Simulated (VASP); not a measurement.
# KMnF3 (Pm-3m) in VASP: further runs, part 3 of 3

VASP 6.6.1. The steps go on from the part before.

## Step 5: Single point, PBEsol, collinear spin, ferromagnetic start (14.18 Å³/atom)

This run uses another cell than the first one, of 14.18 Å³/atom.

Contents of INCAR:

```
SYSTEM = KMnF3
  PREC = Accurate
  ENCUT = 520
  EDIFF = 1E-6
  ISMEAR = 0
  SIGMA = 0.02
  LREAL = .False.
  LASPH = .True.
  NELM = 150
  ALGO = Normal
  ISIF = 2
  LWAVE = .False.
  LCHARG = .True.
  ISPIN = 2
  MAGMOM = 0 4.56 0 0 0
  LORBIT = 11
  LMAXMIX = 4
  GGA = PS
  LELF = .True.
  LVHAR = .True.
  NBANDS = 34
```

Contents of KPOINTS:

```
regular mesh
0
Gamma
  8 8 8
  0 0 0
```

Contents of POSCAR:

```
KMnF3
1.0
    4.1389734961      0.0000000000      0.0000000000
    0.0000000000      4.1389734961      0.0000000000
    0.0000000000      0.0000000000      4.1389734961
K Mn F
1 1 3
Direct
    0.5000000000      0.5000000000      0.5000000000
    0.0000000000      0.0000000000      0.0000000000
    0.5000000000      0.0000000000      0.0000000000
    0.0000000000      0.5000000000      0.0000000000
    0.0000000000      0.0000000000      0.5000000000
```

Potentials or basis: VASP PAW PBE potentials, release 64 (K_sv, Mn_pv, F).

Started as:

```sh
$ cat potpaw_PBE.64/K_sv/POTCAR potpaw_PBE.64/Mn_pv/POTCAR potpaw_PBE.64/F/POTCAR > POTCAR
$ mpirun -np 1 vasp_std > vasp.out
```

OUTCAR:

```text
SYSTEM = KMnF3
   PREC = Accurate
   ENCUT = 520
   EDIFF = 1E-6
   ISMEAR = 0
   LREAL = .False.
   LASPH = .True.
   NELM = 150
   ISIF = 2
   ISPIN = 2
   LORBIT = 11
   GGA = PS

 ion  position               nearest neighbor table
   1  0.500  0.500  0.500-
   2  0.000  0.000  0.000-   3 2.07   4 2.07   5 2.07   5 2.07   4 2.07   3 2.07
   3  0.500  0.000  0.000-   2 2.07   2 2.07
   4  0.000  0.500  0.000-   2 2.07   2 2.07
   5  0.000  0.000  0.500-   2 2.07   2 2.07

  LATTYP: Found a simple cubic cell.
 ALAT       =     4.1389734961

  Lattice vectors:

 A1 = (   4.1389734961,   0.0000000000,   0.0000000000)
 A2 = (   0.0000000000,   4.1389734961,   0.0000000000)
 A3 = (   0.0000000000,   0.0000000000,   4.1389734961)

Analysis of symmetry for initial positions (statically):
=====================================================================
 Subroutine PRICEL returns:
 Original cell was already a primitive cell.

 Routine SETGRP: Setting up the symmetry group for a
 simple cubic supercell.

 Subroutine GETGRP returns: Found 48 space group operations
 (whereof 48 operations were pure point group operations)
 out of a pool of 48 trial point group operations.

The static configuration has the point symmetry O_h .

Analysis of symmetry for dynamics (positions and initial velocities):
=====================================================================
 Subroutine PRICEL returns:
 Original cell was already a primitive cell.

 Routine SETGRP: Setting up the symmetry group for a
 simple cubic supercell.

 Subroutine GETGRP returns: Found 48 space group operations
 (whereof 48 operations were pure point group operations)
 out of a pool of 48 trial point group operations.

The dynamic configuration has the point symmetry O_h .

[... 166 lines left out ...]

 E-fermi :   3.6597     XC(G=0):  -9.8548

 val. band max:        3.5433867041   @ k =   0.5000   0.5000   0.5000
 cond. band min:       4.5540266706   @ k =   0.0000   0.0000   0.0000
 fundamental gap:      1.0106399665
 Fermi energy:         3.6597438076

 spin component 1

 k-point     1 :       0.0000    0.0000    0.0000
  band No.  band energies     occupation
      1     -46.7677      1.00000
      2     -46.7677      1.00000
      3     -46.7677      1.00000
      4     -27.2452      1.00000
      5     -21.4594      1.00000
      6     -20.9877      1.00000
[... 853 lines left out ...]
     32      12.4965      0.00000
     33      12.6051      0.00000

 [... further k-points ...]

 spin component 2

 k-point     1 :       0.0000    0.0000    0.0000
  band No.  band energies     occupation
      1     -41.8979      1.00000
      2     -41.8979      1.00000
      3     -41.8979      1.00000
      4     -27.2444      1.00000
      5     -21.2811      1.00000
      6     -20.8199      1.00000
[... 853 lines left out ...]
     32      12.7687      0.00000
     33      13.7489      0.00000

 [... further k-points ...]

 [bands above 33 left out]

------------------------ aborting loop because EDIFF is reached ----------------------------------------

  FORCE on cell =-STRESS in cart. coord.  units (eV):
  Direction    XX          YY          ZZ          XY          YZ          ZX
  --------------------------------------------------------------------------------------
  -------------------------------------------------------------------------------------
  Total        1.0234490      1.0234490      1.0234490      0.0000000      0.0000000     -0.0000000
  in kB       23.1259115     23.1259115     23.1259115      0.0000000      0.0000000     -0.0000000
  external PRESSURE =      23.1259115 kB  Pullay stress =       0.0000000 kB

 VOLUME and BASIS-vectors are now :
 -----------------------------------------------------------------------------
  energy-cutoff  :      520.00
  volume of cell :       70.91
      direct lattice vectors                 reciprocal lattice vectors
     4.138973496  0.000000000  0.000000000     0.241605799  0.000000000  0.000000000
     0.000000000  4.138973496  0.000000000     0.000000000  0.241605799  0.000000000
     0.000000000  0.000000000  4.138973496     0.000000000  0.000000000  0.241605799

 POSITION                                       TOTAL-FORCE (eV/Angst)
 -----------------------------------------------------------------------------------
      2.06949      2.06949      2.06949         0.000000      0.000000      0.000000
      0.00000      0.00000      0.00000         0.000000      0.000000      0.000000
      2.06949      0.00000      0.00000         0.000000      0.000000      0.000000
      0.00000      2.06949      0.00000         0.000000      0.000000      0.000000
      0.00000      0.00000      2.06949         0.000000      0.000000      0.000000
 -----------------------------------------------------------------------------------
    total drift:                                0.000000      0.000000     -0.000000

  FREE ENERGIE OF THE ION-ELECTRON SYSTEM (eV)
  ---------------------------------------------------
  free  energy   TOTEN  =       -29.2194962131 eV

  energy  without entropy=      -29.2194962131  energy(sigma->0) =      -29.21949621

 total charge

# of ion       s       p       d       tot
------------------------------------------
    1        1.952   5.570   0.021   7.543
    2        0.188   6.183   4.992  11.363
    3        1.731   4.356   0.000   6.088
    4        1.731   4.356   0.000   6.088
    5        1.731   4.356   0.000   6.088
--------------------------------------------------
tot          7.334  24.821   5.013  37.169

 magnetization (x)

# of ion       s       p       d       tot
------------------------------------------
    1       -0.000   0.000   0.000   0.000
    2        0.027   0.027   4.502   4.556
    3        0.007   0.064   0.000   0.071
    4        0.007   0.064   0.000   0.071
    5        0.007   0.064   0.000   0.071
--------------------------------------------------
tot          0.048   0.218   4.502   4.768
```

OSZICAR:

```text
N       E                     dE             d eps       ncg     rms          rms(c)
DAV:   1     0.456739008114E+03    0.45674E+03   -0.22813E+04  4808   0.132E+03
DAV:   2     0.295133798883E+01   -0.45379E+03   -0.42882E+03  5210   0.406E+02
DAV:   3    -0.302676677563E+02   -0.33219E+02   -0.32835E+02  5808   0.116E+02
DAV:   4    -0.316311518306E+02   -0.13635E+01   -0.13571E+01  7100   0.164E+01
DAV:   5    -0.316431252636E+02   -0.11973E-01   -0.11970E-01  5754   0.134E+00    0.166E+01
DAV:   6    -0.292183374775E+02    0.24248E+01   -0.91621E+00  5614   0.239E+01    0.134E+01
DAV:   7    -0.292221836526E+02   -0.38462E-02   -0.77116E-01  5242   0.647E+00    0.910E+00
DAV:   8    -0.292001401258E+02    0.22044E-01   -0.12652E-01  5530   0.277E+00    0.388E+00
DAV:   9    -0.292175168551E+02   -0.17377E-01   -0.22324E-02  5504   0.144E+00    0.633E-01
DAV:  10    -0.292189717654E+02   -0.14549E-02   -0.61113E-03  5806   0.489E-01    0.148E-01
DAV:  11    -0.292193359978E+02   -0.36423E-03   -0.32248E-04  5388   0.118E-01    0.862E-02
DAV:  12    -0.292194690070E+02   -0.13301E-03   -0.11209E-04  5622   0.710E-02    0.405E-02
DAV:  13    -0.292194909963E+02   -0.21989E-04   -0.18040E-05  5278   0.307E-02    0.228E-02
DAV:  14    -0.292194955153E+02   -0.45190E-05   -0.40452E-06  5150   0.137E-02    0.409E-03
DAV:  15    -0.292194962131E+02   -0.69781E-06   -0.53048E-07  3594   0.569E-03
   1 F= -.29219496E+02 E0= -.29219496E+02  d E =-.489033E-18  mag=     5.0000
```

stdout:

```text
POSCAR found type information on POSCAR K MnF
 POSCAR found :  3 types and       5 ions
 scaLAPACK will be used
 -----------------------------------------------------------------------------
|                                                                             |
|                                                                             |
|     You enforced a specific xc type in the INCAR file but a different       |
|     I HOPE YOU KNOW WHAT YOU ARE DOING!                                     |
|                                                                             |
 -----------------------------------------------------------------------------

 LDA part: xc-table for (Slater+PW92), standard interpolation
 POSCAR, INCAR and KPOINTS ok, starting setup
 FFT: planning ... GRIDC
 FFT: planning ... GRID_SOFT
 FFT: planning ... GRID
 WAVECAR not read
 entering main loop
```

Run time: 87 s. Hardware: 1 thread of Oxide Virtual Turin-like, shared host; peak memory 0.25 GiB.

What came out:

| Quantity | Value |
| --- | --- |
| Free energy | -29.2195 eV |
| Pressure | 2.3 GPa |
| Band gap on the k mesh | 1.01 eV (least direct gap 1.83 eV) |
| Net moment | 5.00 μB per cell |
| Site moments | K +0.00; Mn +4.56; F +0.07 μB |
| Valence electrons inside the program's atomic spheres | K 7.54; Mn 11.36; F 6.09 |

Levels at points of the mesh, in eV from the valence-band top:
Spin up:
```
           k point  band 20  band 21  band 22  band 23  band 24  band 25  band 26  band 27  band 28  band 29
(0.00, 0.00, 0.00)    -2.94    -2.94    -2.94    -2.21    -2.21     1.01     4.75     4.75     7.18     7.18
(0.50, 0.00, 0.00)    -2.92    -2.31    -2.31    -2.20    -1.17     4.13     4.16     5.64     7.05     7.05
(0.50, 0.50, 0.00)    -2.30    -2.30    -1.99    -1.78     0.00     5.01     5.98     6.29     6.29     7.46
(0.50, 0.50, 0.50)    -1.97    -1.97    -1.97     0.00     0.00     4.71     4.71     4.71     7.70     8.19
```
Spin down:
| k point | band 16 | band 17 | band 18 | band 19 | band 20 | band 21 | band 22 | band 23 |
| --- | --- | --- | --- | --- | --- | --- | --- | --- |
| (0.00, 0.00, 0.00) | -5.64 | -5.43 | -5.43 | -5.43 | 1.25 | 1.25 | 1.25 | 1.57 |
| (0.50, 0.00, 0.00) | -5.97 | -5.83 | -5.58 | -5.58 | 1.33 | 1.83 | 1.83 | 2.21 |
| (0.50, 0.50, 0.00) | -6.10 | -5.90 | -5.90 | -5.11 | 1.83 | 1.83 | 2.21 | 2.41 |
| (0.50, 0.50, 0.50) | -6.79 | -5.10 | -5.10 | -5.10 | 2.23 | 2.23 | 2.23 | 3.91 |

Caveat: the PAW data sets were made with another functional, which shifts forces and pressure a little; a cell with one magnetic atom can't hold antiferromagnetic order, which such compounds often take.

## Step 6: Summary

| cell | gap on the mesh (eV) | pressure (GPa) | moment (μB) |
| --- | --- | --- | --- |
| a = 4.007 Å, 5 atoms | 0.70 | 12.2 | 5.00 |
| a = 4.052 Å, 5 atoms | 0.88 | 8.3 | 5.00 |
| a = 4.096 Å, 5 atoms | 0.94 | 5.1 | 5.00 |
| a = 4.139 Å, 5 atoms | 1.01 | 2.3 | 5.00 |

Alike in all rows: task single point; level PBEsol; potentials or basis VASP PAW PBE potentials, release 64 (K_sv, Mn_pv, F); spin collinear, ferromagnetic start; k mesh 8 × 8 × 8; cutoff (eV) 520; smearing gaussian 0.02 eV.

Caveats: the PAW data sets were made with another functional, which shifts forces and pressure a little; a cell with one magnetic atom can't hold antiferromagnetic order, which such compounds often take; the cell stands under pressure (at least some runs).

Total energies depend on the potentials used, so only differences within one code and one set of settings carry meaning.
